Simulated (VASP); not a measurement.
The system is Ca3PbO.

```
Pb Ca O
1.0
     4.84700    0.00000    0.00000
     0.00000    4.84700    0.00000
     0.00000    0.00000    4.84700
Pb Ca O
1 3 1
Direct
  0.00000 0.00000 0.00000
  0.50000 0.50000 0.00000
  0.50000 0.00000 0.50000
  0.00000 0.50000 0.50000
  0.50000 0.50000 0.50000
```

```yaml
Program: VASP 6.6.1
Task: relaxation of cell and atoms
Functional: vdW-DF
Potentials_or_basis: VASP PAW PBE potentials, release 64 (Pb_d, Ca_sv, O)
Cutoff: 600 eV
k_mesh: 6 × 6 × 6
Occupations: fermi-dirac, width 0.05 eV
Spin: no spin polarisation
```

At the start: pressure 2.4 GPa; volume 22.77 Å³/atom.

Problem. How do energy, volume and symmetry change on relaxing?

Solution. Over 3 steps the energy falls by 7.2 meV/atom and the volume is 23.78 Å³/atom (+4.4 %); space group Pm-3m (No. 221, to 0.05 Å).

Step by step:
```csv
step,energy change (eV),largest force (eV/Å),pressure (GPa),volume (Å³)
1,0.0000,0.0000,2.37,113.87
2,-0.0353,0.0000,-0.26,119.53
3,-0.0359,0.0000,0.00,118.89
```

Final structure:
```
Pb Ca O
1.0
     4.91718    0.00000    0.00000
     0.00000    4.91718    0.00000
     0.00000    0.00000    4.91718
Pb Ca O
1 3 1
Direct
  0.00000 0.00000 0.00000
  0.50000 0.50000 0.00000
  0.50000 0.00000 0.50000
  0.00000 0.50000 0.50000
  0.50000 0.50000 0.50000
```

Caveat: the PAW data sets were made with another functional, which shifts forces and pressure a little.

Timing: the vdW-DF cell relaxation behind this (5 atoms in its input) took 3.3 min on one MPI rank of Intel Xeon 6975P-C (Granite Rapids). Launch command: `mpirun -np 1 vasp_std > vasp.out`. The host was shared with other jobs, which can slow a run.
